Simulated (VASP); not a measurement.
Write the native input for VASP 6.6.1 that does the following.

| Property | Result |
| --- | --- |
| Task | single point |
| Functional | LDA |
| Potentials or basis | VASP PAW LDA potentials, release 64 (W_sv_GW, Ti_sv_GW, C_GW) |
| Cutoff | 550 eV |
| k mesh | 10 × 10 × 10 |
| Occupations | gaussian, width 0.02 eV |
| Spin | no spin polarisation |
| Further INCAR settings | ALGO = Fast; EDIFF = 1e-06 |

The structure of TiWC2 lies in POSCAR:

```
TiWC2
1.0
    1.5344247749      0.8859005568      5.0555035516
   -1.5344247749      0.8859005568      5.0555035516
    0.0000000000     -1.7718011137      5.0555035516
W Ti C
1 1 2
Direct
    0.0000000000      0.0000000000      0.0000000000
    0.5000000000      0.5000000000      0.5000000000
    0.7506280000      0.7506280000      0.7506280000
    0.2493720000      0.2493720000      0.2493720000
```

The cell comes from a database or a generator and needn't be the stable form of this composition.

These files were run (other wordings do the same):

INCAR

```
SYSTEM = TiWC2
ALGO = Fast
EDIFF = 1E-6
ENCUT = 550
ISIF = 2
ISMEAR = 0
LASPH = .True.
LCHARG = .False.
LREAL = .False.
LWAVE = .False.
NELM = 80
PREC = Accurate
SIGMA = 0.02
```

KPOINTS

```
k-points
0
Gamma
  10 10 10
  0 0 0
```

Potentials or basis: VASP PAW LDA potentials, release 64 (W_sv_GW, Ti_sv_GW, C_GW).

Launch:

```console
$ cat potpaw_LDA.64/W_sv_GW/POTCAR potpaw_LDA.64/Ti_sv_GW/POTCAR potpaw_LDA.64/C_GW/POTCAR > POTCAR
$ mpirun -np 1 vasp_std > vasp.out
```

It gave:

```json
{
  "Pressure": "-15.5 GPa",
  "Largest force": "0.059 eV/Å",
  "Band gap on the k mesh": "none (metal or under the smearing width)"
}
```

Caveat: so large a pressure means that the cell lies far from this level's equilibrium, or that cutoff or potentials fall short.

It took 16 min on 1 thread of Intel(R) Xeon(R) Platinum 8259CL CPU @ 2.50GHz (Skylake/Cascade Lake), with other jobs on the host, peak memory 0.35 GiB.
